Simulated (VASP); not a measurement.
Write the native input for VASP 6.6.1 that does the following.

```
Task                   : single point
Functional             : r2SCAN
Potentials or basis    : VASP PAW PBE potentials, release 64 (Al, Nb_sv, C)
Cutoff                 : 520 eV
k mesh                 : 12 × 12 × 4
Occupations            : gaussian, width 0.1 eV
Spin                   : no spin polarisation
Dipole correction      : no
Further INCAR settings : ALGO = Normal; EDIFF = 1e-06; NBANDS = 43
```

Crystal: Nb2AlC.

```
Al Nb C
1.0
     3.10357    0.00000    0.00000
    -1.55179    2.68777    0.00000
     0.00000    0.00000   13.95708
Al Nb C
2 4 2
Direct
  0.33333 0.66667 0.75000
  0.66667 0.33333 0.25000
  0.33333 0.66667 0.08942
  0.66667 0.33333 0.58942
  0.66667 0.33333 0.91058
  0.33333 0.66667 0.41058
  0.00000 0.00000 0.00000
  0.00000 0.00000 0.50000
```

These files were run (other wordings do the same):

POSCAR

```
Nb2AlC
1.0
    3.1035729367      0.0000000000      0.0000000000
   -1.5517864683      2.6877730057      0.0000000000
    0.0000000000      0.0000000000     13.9570757994
Al Nb C
2 4 2
Direct
    0.3333333333      0.6666666667      0.7500000000
    0.6666666667      0.3333333333      0.2500000000
    0.3333333333      0.6666666667      0.0894156741
    0.6666666667      0.3333333333      0.5894156741
    0.6666666667      0.3333333333      0.9105843259
    0.3333333333      0.6666666667      0.4105843259
    0.0000000000      0.0000000000      0.0000000000
    0.0000000000      0.0000000000      0.5000000000
```

INCAR.step1

```
ALGO = Normal ; EDIFF = 1E-4
ENCUT = 520 ; GGA = PE
ISMEAR = 0 ; LASPH = T
LCHARG = F ; LREAL = F
LWAVE = T ; NBANDS = 43
NELM = 100 ; PREC = Accurate
SIGMA = 0.1
```

INCAR.step2

```
ALGO = Normal ; EDIFF = 1E-6
ENCUT = 520 ; ISIF = 2
ISMEAR = 0 ; ISTART = 1
LASPH = T ; LCHARG = F
LMIXTAU = T ; LREAL = F
LWAVE = F ; METAGGA = R2SCAN
NBANDS = 43 ; NELM = 100
PREC = Accurate ; SIGMA = 0.1
```

KPOINTS

```
k-points
0
Gamma
  12 12 4
```

Potentials or basis: VASP PAW PBE potentials, release 64 (Al, Nb_sv, C).

Run with:

```console
$ cat potpaw_PBE.64/Al/POTCAR potpaw_PBE.64/Nb_sv/POTCAR potpaw_PBE.64/C/POTCAR > POTCAR
$ cp INCAR.step1 INCAR
$ mpirun -np 1 vasp_std > vasp.out
$ cp INCAR.step2 INCAR
$ mpirun -np 1 vasp_std > vasp.out
```

Results of the run:

```
Pressure               : -0.3 GPa
Largest force          : 0.006 eV/Å
Band gap on the k mesh : zero (bands 33 and 34 overlap by 2.56 eV)
```

Caveat: the PAW data sets were made with another functional, which shifts forces and pressure a little.

It took 10 min on 1 thread of Intel(R) Xeon(R) 6975P-C (Granite Rapids), on a shared host, peak memory 0.4 GiB.
